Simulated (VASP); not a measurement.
# A VASP study of TmSb (LDA + U): structure first, properties next, part 3 of 9

What structure does TmSb take at this level, and what are its properties? The start is a cell from a database of measured crystal structures.

VASP 6.6.1, plane waves and PAW; the level of theory is named at each step.

Still holding for the runs below: The cell holds one magnetic atom, so no antiferromagnetic order fits into it. The k-mesh is coarse for a metal. DFT+U on an f shell has many metastable occupations, and no search among them was made.

So far, moment of the cell, from the last line of the log (μB): step 2 (full relaxation (LDA + U)) 1.64.

The database entry behind the starting cell differs from later determinations by our own check (an axis about 0.4 % long against later determinations), so it need not match the best structure at ambient conditions.

## 4. Density, ELF and potential (LDA + U)

Level of this step: LDA, DFT+U (Tm f 7 eV), spin-polarised from a ferromagnetic start (one magnetic atom a cell); plane waves and PAW (Tm, Sb) (VASP).

A single point on the relaxed cell gives a clean self-consistent state, with density, ELF and potential written out.

Contents of INCAR:

```
SYSTEM = TmSb
PREC = Accurate
ENCUT = 450
EDIFF = 1E-06
NELM = 150
ISMEAR = 0
SIGMA = 0.05
LREAL = .FALSE.
ALGO = Normal
GGA = CA
NBANDS = 21
ISPIN = 2
MAGMOM = 2 0
LDAU = .TRUE.
LDAUTYPE = 2
LDAUL = 3 -1
LDAUU = 7 0
LDAUJ = 0 0
LDAUPRINT = 1
LASPH = .TRUE.
LMAXMIX = 6
AMIX = 0.2
BMIX = 1E-04
AMIX_MAG = 0.8
BMIX_MAG = 1E-04
LORBIT = 11
LWAVE = .FALSE.
LCHARG = .TRUE.
ISIF = 2
LELF = .TRUE.
LVHAR = .TRUE.
```

Contents of POSCAR:

```
TmSb
1.0
    0.0000000000      3.0364002567      3.0364002567
    3.0364002567      0.0000000000      3.0364002567
    3.0364002567      3.0364002567      0.0000000000
Tm Sb
1 1
Direct
    0.5000000000      0.5000000000      0.5000000000
    0.0000000000      0.0000000000      0.0000000000
```

Contents of KPOINTS:

```
Automatic mesh
0
Gamma
6 6 6
0 0 0
```

Potentials, in the order of the species: Tm and Sb (PBE family, release 64).

Launch:

```console
mpirun -np 2 vasp_std
```

What it wrote:

```text
[banner, memory and clock lines left out]
running    2 mpi-ranks, on    1 nodes
 distrk:  each k-point on    2 cores,    1 groups
 distr:  one band on    1 cores,    2 groups

 POSCAR found type information on POSCAR TmSb
 POSCAR found :  2 types and       2 ions
 [... a notice as in an earlier step ...]

 LDA part: xc-table for (Slater(with rela. corr.)+CA(PZ))
 , standard interpolation
|                                                                             |
|           W    W    AA    RRRRR   N    N  II  N    N   GGGG   !!!           |
|           W    W   A  A   R    R  NN   N  II  NN   N  G    G  !!!           |
|           W    W  A    A  R    R  N N  N  II  N N  N  G       !!!           |
|           W WW W  AAAAAA  RRRRR   N  N N  II  N  N N  G  GGG   !            |
|           WW  WW  A    A  R   R   N   NN  II  N   NN  G    G                |
|           W    W  A    A  R    R  N    N  II  N    N   GGGG   !!!           |
|                                                                             |
|     The number of bands has been changed from the values supplied in        |
|     The orbitals not found in the WAVECAR file will be initialized with     |
|     random numbers, which is usually adequate. For correlated               |
|     calculations, however, you should redo the groundstate calculation.     |
|     I found NBANDS = 21. Now, NBANDS = 22.                                  |
|                                                                             |

 POSCAR, INCAR and KPOINTS ok, starting setup
 FFT: planning ... GRIDC
 FFT: planning ... GRID_SOFT
 FFT: planning ... GRID
 WAVECAR not read
 entering main loop
       N       E                     dE             d eps       ncg     rms          rms(c)
DAV:   1     0.163944858424E+03    0.16394E+03   -0.87805E+03  1968   0.647E+03
DAV:   2     0.214284143586E+02   -0.14252E+03   -0.13627E+03  1916   0.750E+02
DAV:   3    -0.253314648986E+01   -0.23962E+02   -0.23580E+02  1882   0.132E+02
DAV:   4    -0.684332617327E+01   -0.43102E+01   -0.42594E+01  2554   0.478E+01
DAV:   5    -0.754745529870E+01   -0.70413E+00   -0.69680E+00  2180   0.169E+01    0.266E+01
DAV:   6    -0.111345913311E+02   -0.35871E+01   -0.64566E+01  1800   0.176E+02    0.513E+01
DAV:   7    -0.807021157934E+01    0.30644E+01   -0.92153E+00  2102   0.804E+01    0.265E+01
DAV:   8    -0.828560311139E+01   -0.21539E+00   -0.42678E+00  2556   0.729E+01    0.233E+01
DAV:   9    -0.728903455915E+01    0.99657E+00   -0.34281E+00  2008   0.150E+02    0.192E+01
DAV:  10    -0.783652505771E+01   -0.54749E+00   -0.13047E+00  2186   0.138E+01    0.171E+01
DAV:  11    -0.815152885435E+01   -0.31500E+00   -0.17457E+00  2208   0.281E+01    0.164E+01
DAV:  12    -0.813408146445E+01    0.17447E-01   -0.34051E-01  2146   0.135E+01    0.834E+00
DAV:  13    -0.820642226871E+01   -0.72341E-01   -0.42572E-02  2370   0.611E+00    0.574E+00
DAV:  14    -0.824736821822E+01   -0.40946E-01   -0.17027E-01  2204   0.126E+01    0.337E+00
DAV:  15    -0.823814343078E+01    0.92248E-02   -0.58662E-01  2270   0.173E+01    0.459E+00
DAV:  16    -0.823649017121E+01    0.16533E-02   -0.62077E-02  2448   0.562E+00    0.424E+00
DAV:  17    -0.823186515793E+01    0.46250E-02   -0.90823E-03  2618   0.150E+00    0.402E+00
DAV:  18    -0.823584890919E+01   -0.39838E-02   -0.29657E-03  2508   0.630E-01    0.433E+00
DAV:  19    -0.823105396937E+01    0.47949E-02   -0.15213E-02  1848   0.355E+00    0.263E+00
DAV:  20    -0.823093781140E+01    0.11616E-03   -0.68505E-03  2312   0.242E+00    0.174E+00
DAV:  21    -0.823197198675E+01   -0.10342E-02   -0.23141E-03  2504   0.131E+00    0.621E-01
DAV:  22    -0.823180910131E+01    0.16289E-03   -0.10759E-03  2470   0.652E-01    0.379E-01
DAV:  23    -0.823186766116E+01   -0.58560E-04   -0.20178E-04  2432   0.134E-01    0.375E-01
DAV:  24    -0.823180296679E+01    0.64694E-04   -0.12582E-04  2026   0.298E-01    0.317E-01
DAV:  25    -0.823176835024E+01    0.34617E-04   -0.14973E-04  2494   0.184E-01    0.338E-01
DAV:  26    -0.823178268397E+01   -0.14334E-04   -0.24122E-05  2174   0.746E-02    0.211E-01
DAV:  27    -0.823178492340E+01   -0.22394E-05   -0.22969E-06  1498   0.274E-02    0.164E-01
DAV:  28    -0.823178719976E+01   -0.22764E-05   -0.18972E-05  2266   0.141E-01    0.270E-02
DAV:  29    -0.823178786235E+01   -0.66258E-06   -0.40994E-06  1716   0.418E-02
   1 F= -.82317879E+01 E0= -.82185428E+01  d E =-.264901E-01  mag=     1.6404
```

The job ended after 64 s (2 MPI ranks of Intel Xeon Platinum 8488C (Sapphire Rapids), shared host; peak memory 0.3 GiB; 2.1 min of CPU time).

OUTCAR, selected parts (step 4):

```text
  LATTYP: Found a face centered cubic cell.
 ALAT       =     6.0728005134

The static configuration has the point symmetry O_h .

 Found     16 irreducible k-points:

   k-points           NKPTS =     16   k-points in BZ     NKDIM =     16   number of bands    NBANDS=     22

   NELECT =      28.0000    total number of electrons

atom =   1  type =  1  l = 3

 onsite density matrix

spin component  1

  0.9962  0.0000  0.0005 -0.0000 -0.0000 -0.0000  0.0000
  0.0000  0.9948 -0.0000 -0.0000 -0.0000  0.0000  0.0000
  0.0005 -0.0000  0.9959  0.0000 -0.0000  0.0000  0.0000
 -0.0000 -0.0000  0.0000  0.9966  0.0000  0.0000  0.0000
 -0.0000 -0.0000 -0.0000  0.0000  0.9959 -0.0000 -0.0005
 -0.0000  0.0000  0.0000  0.0000 -0.0000  0.9956 -0.0000
  0.0000  0.0000  0.0000  0.0000 -0.0005 -0.0000  0.9962

spin component  2

  0.6804 -0.0000 -0.2428  0.0000  0.0000  0.0000 -0.0000
 -0.0000  0.9932 -0.0000 -0.0000 -0.0000  0.0000  0.0000
 -0.2428 -0.0000  0.8057  0.0000 -0.0000  0.0000  0.0000
  0.0000 -0.0000  0.0000  0.4923  0.0000 -0.0000 -0.0000
  0.0000 -0.0000 -0.0000  0.0000  0.8057  0.0000  0.2428
  0.0000  0.0000  0.0000 -0.0000  0.0000  0.9938 -0.0000
 -0.0000  0.0000  0.0000 -0.0000  0.2428 -0.0000  0.6804

 occupancies and eigenvectors

  o =  0.4923  v =  0.0000  0.0000  0.0000  0.0000  0.0000  0.0000  0.0000  0.0001 -0.0000  0.0001  0.0111  0.6123 -0.0000 -0.7905      0.0000  0.0000  0.0000  0.0000  0.0000  0.0000  0.0000  0.0000  0.0000  0.0000  0.0000  0.0000  0.0000  0.0000
  o =  0.4923  v =  0.0000  0.0000  0.0000  0.0000  0.0000  0.0000  0.0000  0.7906  0.0000  0.6124 -0.0003 -0.0001 -0.0000  0.0001      0.0000  0.0000  0.0000  0.0000  0.0000  0.0000  0.0000  0.0000  0.0000  0.0000  0.0000  0.0000  0.0000  0.0000
  o =  0.4923  v =  0.0000  0.0000  0.0000  0.0000  0.0000  0.0000  0.0000  0.0003 -0.0000  0.0002  0.9999 -0.0068  0.0000  0.0088      0.0000  0.0000  0.0000  0.0000  0.0000  0.0000  0.0000  0.0000  0.0000  0.0000  0.0000  0.0000  0.0000  0.0000
  o =  0.9932  v =  0.0000  0.0000  0.0000  0.0000  0.0000  0.0000  0.0000  0.0000  1.0000 -0.0000  0.0000 -0.0000  0.0000 -0.0000      0.0000  0.0000  0.0000  0.0000  0.0000  0.0000  0.0000  0.0000  0.0000  0.0000  0.0000  0.0000  0.0000  0.0000
  o =  0.9938  v =  0.0000  0.0000  0.0000  0.0000  0.0000  0.0000  0.0000  0.6124 -0.0000 -0.7906  0.0000  0.0000  0.0000 -0.0000      0.0000  0.0000  0.0000  0.0000  0.0000  0.0000  0.0000  0.0000  0.0000  0.0000  0.0000  0.0000  0.0000  0.0000
  o =  0.9938  v =  0.0000  0.0000  0.0000  0.0000  0.0000  0.0000  0.0000  0.0000 -0.0000  0.0000 -0.0000 -0.7906 -0.0011 -0.6124      0.0000  0.0000  0.0000  0.0000  0.0000  0.0000  0.0000  0.0000  0.0000  0.0000  0.0000  0.0000  0.0000  0.0000
  o =  0.9938  v =  0.0000  0.0000  0.0000  0.0000  0.0000  0.0000  0.0000  0.0000  0.0000 -0.0000 -0.0000  0.0009 -1.0000  0.0007      0.0000  0.0000  0.0000  0.0000  0.0000  0.0000  0.0000  0.0000  0.0000  0.0000  0.0000  0.0000  0.0000  0.0000
  o =  0.9948  v =  0.0000  1.0000 -0.0000 -0.0000  0.0000  0.0000 -0.0000  0.0000  0.0000  0.0000  0.0000  0.0000  0.0000  0.0000      0.0000  0.0000  0.0000  0.0000  0.0000  0.0000  0.0000  0.0000  0.0000  0.0000  0.0000  0.0000  0.0000  0.0000
  o =  0.9956  v = -0.0008  0.0000  0.0010 -0.0000 -0.4109 -0.8543 -0.3183  0.0000  0.0000  0.0000  0.0000  0.0000  0.0000  0.0000      0.0000  0.0000  0.0000  0.0000  0.0000  0.0000  0.0000  0.0000  0.0000  0.0000  0.0000  0.0000  0.0000  0.0000
  o =  0.9956  v =  0.6124 -0.0000 -0.7906 -0.0000 -0.0027  0.0006 -0.0021  0.0000  0.0000  0.0000  0.0000  0.0000  0.0000  0.0000      0.0000  0.0000  0.0000  0.0000  0.0000  0.0000  0.0000  0.0000  0.0000  0.0000  0.0000  0.0000  0.0000  0.0000
  o =  0.9956  v =  0.0020 -0.0000 -0.0026 -0.0000  0.6754 -0.5198  0.5231  0.0000  0.0000  0.0000  0.0000  0.0000  0.0000  0.0000      0.0000  0.0000  0.0000  0.0000  0.0000  0.0000  0.0000  0.0000  0.0000  0.0000  0.0000  0.0000  0.0000  0.0000
  o =  0.9966  v =  0.7906  0.0000  0.6124 -0.0000 -0.0000 -0.0000  0.0000  0.0000  0.0000  0.0000  0.0000  0.0000  0.0000  0.0000      0.0000  0.0000  0.0000  0.0000  0.0000  0.0000  0.0000  0.0000  0.0000  0.0000  0.0000  0.0000  0.0000  0.0000
  o =  0.9966  v = -0.0000  0.0000  0.0000  0.1179 -0.6081  0.0000  0.7851  0.0000  0.0000  0.0000  0.0000  0.0000  0.0000  0.0000      0.0000  0.0000  0.0000  0.0000  0.0000  0.0000  0.0000  0.0000  0.0000  0.0000  0.0000  0.0000  0.0000  0.0000
  o =  0.9966  v = -0.0000 -0.0000  0.0000 -0.9930 -0.0722  0.0000  0.0932  0.0000  0.0000  0.0000  0.0000  0.0000  0.0000  0.0000      0.0000  0.0000  0.0000  0.0000  0.0000  0.0000  0.0000  0.0000  0.0000  0.0000  0.0000  0.0000  0.0000  0.0000

 E-fermi :   4.0173

 spin component 1
 k-point     1 :       0.0000    0.0000    0.0000
  band No.  band energies     occupation
    ...
      8      -0.9808      1.00000
      9      -0.3695      1.00000
     10      -0.3695      1.00000
     11      -0.3695      1.00000
     12      -0.2246      1.00000
     13       5.4929      0.00000
     14       5.4929      0.00000
     15       5.4929      0.00000
     16       6.3125      0.00000
     17       6.3125      0.00000
    ...

 k-point     2 :       0.1667    0.0000    0.0000
  band No.  band energies     occupation
    ...
      9      -0.3763      1.00000
     10      -0.3763      1.00000
     11      -0.3691      1.00000
     12      -0.2196      1.00000
     13       3.4360      1.00000
     14       4.3621      0.00000
     15       4.3621      0.00000
     16       6.7480      0.00000
     17       6.7776      0.00000
     18       6.7776      0.00000
    ...

 k-point     3 :       0.3333    0.0000    0.0000
  band No.  band energies     occupation
    ...
     11      -0.3683      1.00000
     12      -0.2094      1.00000
     13       1.1749      1.00000
     14       3.3273      1.00000
     15       3.3273      1.00000
     16       7.1704      0.00000
     17       7.7581      0.00000
     18       7.7581      0.00000
     19      10.3591      0.00000
     20      10.8647      0.00000
    ...

 k-point     4 :       0.5000    0.0000    0.0000
  band No.  band energies     occupation
    ...
     11      -0.3679      1.00000
     12      -0.2025      1.00000
     13       0.0685      1.00000
     14       2.9621      1.00000
     15       2.9621      1.00000
     16       8.2031      0.00000
     17       8.5232      0.00000
     18       8.6148      0.00000
     19       8.6148      0.00000
     20      11.0352      0.00000
    ...

  Total        0.0072473      0.0072473      0.0072473      0.0000000      0.0000000     -0.0000000
  in kB        0.2073858      0.2073858      0.2073858      0.0000000      0.0000000     -0.0000000
  external PRESSURE =       0.2073858 kB  Pullay stress =       0.0000000 kB

  energy-cutoff  :      450.00
  volume of cell :       55.99
      direct lattice vectors                 reciprocal lattice vectors
     0.000000000  3.036400257  3.036400257    -0.164668673  0.164668673  0.164668673
     3.036400257  0.000000000  3.036400257     0.164668673 -0.164668673  0.164668673
     3.036400257  3.036400257  0.000000000     0.164668673  0.164668673 -0.164668673

 POSITION                                       TOTAL-FORCE (eV/Angst)
 -----------------------------------------------------------------------------------
      3.03640      3.03640      3.03640        -0.000000     -0.000000      0.000000
      0.00000      0.00000      0.00000         0.000000      0.000000     -0.000000
 -----------------------------------------------------------------------------------
    total drift:                                0.000000     -0.000000      0.000000

  FREE ENERGIE OF THE ION-ELECTRON SYSTEM (eV)
  ---------------------------------------------------
  free  energy   TOTEN  =        -8.2317878623 eV

  energy  without entropy=       -8.2052978031  energy(sigma->0) =       -8.21854283

 total charge
# of ion       s       p       d       f       tot
--------------------------------------------------
    1        2.128   5.957   0.479  12.415  20.978
    2        1.141   1.446   0.012   0.000   2.599
--------------------------------------------------
tot          3.269   7.404   0.490  12.415  23.578

[... 6 parts as in an earlier step ...]

[... 9 further parts left out ...]
```

With spin, VASP writes an ELF for each channel.

This step gave:

```
SCF cycles                                        : 29
bands                                             : 22
pressure                                          : 0.02074 GPa
moment of the cell, from the last line of the log : 1.640 μB
```

Valence electrons inside each PAW sphere by angular momentum. Sphere charges, by row:

| atom | s (e) | p (e) | d (e) | f (e) | tot (e) |
| --- | --- | --- | --- | --- | --- |
| Tm1 | 2.128 | 5.957 | 0.479 | 12.41 | 20.98 |
| Sb2 | 1.141 | 1.446 | 0.012 | 0 | 2.599 |

Spin density in the ac plane of the conventional cell at fractional y = 0.000, with atoms of Tm and Sb within 0.2 Å of it.

Ten even steps from '_' (0.0 e/Å³) to '@' (2.2 e/Å³), each cell a mean:
```
______________--%%**..____________
________________--..______________
__________________________________
__________________________________
__________________________________
__________________________________
::______________________________..
##--__________________________..**
@@++..________________________--%%
++::____________________________--
..________________________________
__________________________________
__________________________________
__________________________________
________________..________________
______________::++--______________
____________..++@@##::____________
```
Columns run along a (6.1 Å), rows up along c (6.1 Å), edges of the conventional cell, whose origin can differ from the input's. Atoms in or near the plane, at fractional coordinates: Tm at (0.50, 0.00), Tm at (0.00, 0.50), Sb at (0.00, 0.00), Sb at (0.50, 0.50).

Valence density in the ac plane of the conventional cell at fractional y = 0.000, with atoms of Tm and Sb within 0.2 Å of it. It is the smooth field of the valence electrons, not physical close to the nuclei.

Ten steps, logarithmic in the rise over the least value, from '0' (0 e/Å³) to '9' (20 e/Å³), each cell a mean:
```
12332358997322331
23322236775322333
33222223433222233
22222222222222222
22222222222222222
43222223333222233
76322233333322357
98532332123322379
98532332013322479
87422332223322368
54322233333222235
32222223332222223
22222222222222222
33222222332222223
33322234553222233
23332247886322332
02332358997422321
```
Columns run along a (6.1 Å), rows up along c (6.1 Å), edges of the conventional cell, whose origin can differ from the input's. Atoms in or near the plane, at fractional coordinates: Tm at (0.50, 0.00), Tm at (0.00, 0.50), Sb at (0.00, 0.00), Sb at (0.50, 0.50).

ELF of up spins in the ac plane of the conventional cell at fractional y = 0.000, with atoms of Tm and Sb within 0.2 Å of it. It is the smooth field of the valence electrons, not physical close to the nuclei.

Values, 9 rows by 16 columns, each cell a mean:
```
0.63 0.74 0.82 0.73 0.28 0.25 0.59 0.70 0.69 0.69 0.39 0.17 0.55 0.81 0.78 0.66
0.78 0.77 0.70 0.52 0.22 0.11 0.17 0.29 0.32 0.22 0.12 0.14 0.40 0.64 0.74 0.78
0.29 0.23 0.17 0.17 0.32 0.53 0.64 0.68 0.68 0.66 0.59 0.43 0.22 0.17 0.20 0.27
0.69 0.59 0.30 0.15 0.53 0.79 0.80 0.74 0.71 0.77 0.81 0.70 0.27 0.18 0.47 0.68
0.54 0.75 0.51 0.21 0.57 0.82 0.76 0.56 0.49 0.68 0.81 0.75 0.30 0.33 0.70 0.65
0.60 0.46 0.20 0.13 0.50 0.76 0.80 0.78 0.78 0.80 0.80 0.66 0.25 0.14 0.35 0.56
0.37 0.34 0.29 0.24 0.28 0.40 0.48 0.52 0.53 0.50 0.44 0.32 0.23 0.26 0.32 0.36
0.81 0.80 0.77 0.60 0.24 0.10 0.23 0.41 0.45 0.32 0.14 0.13 0.45 0.72 0.80 0.81
0.54 0.70 0.81 0.74 0.29 0.29 0.66 0.70 0.60 0.73 0.47 0.20 0.57 0.82 0.77 0.60
```
Columns run along a (6.1 Å), rows up along c (6.1 Å), edges of the conventional cell, whose origin can differ from the input's. Atoms in or near the plane, at fractional coordinates: Tm at (0.50, 0.00), Tm at (0.00, 0.50), Sb at (0.00, 0.00), Sb at (0.50, 0.50).

In this run the pressure is 0.02 GPa, small enough to go on.

(Continued in part 4 of 9.)

[Lines on the potential files, build, host, timing and source positions are cut from VASP's logs without a mark.]

[Logs are printed without paths, hosts, clocks, repeated set-up lines and the standing remarks that a program may print on its own settings, such as how far it seeks lower states.]

[Hosts, paths, dates, database ids (printed as entryN), source tags and the programs' standing remarks are cut or masked in the printed files.]

[A measured line is paired with the nearest computed mode of its activity, which favours agreement.]

[In band tables of VASP the shares of atoms and orbitals are scaled to a sum of 1 inside the atoms' spheres.]
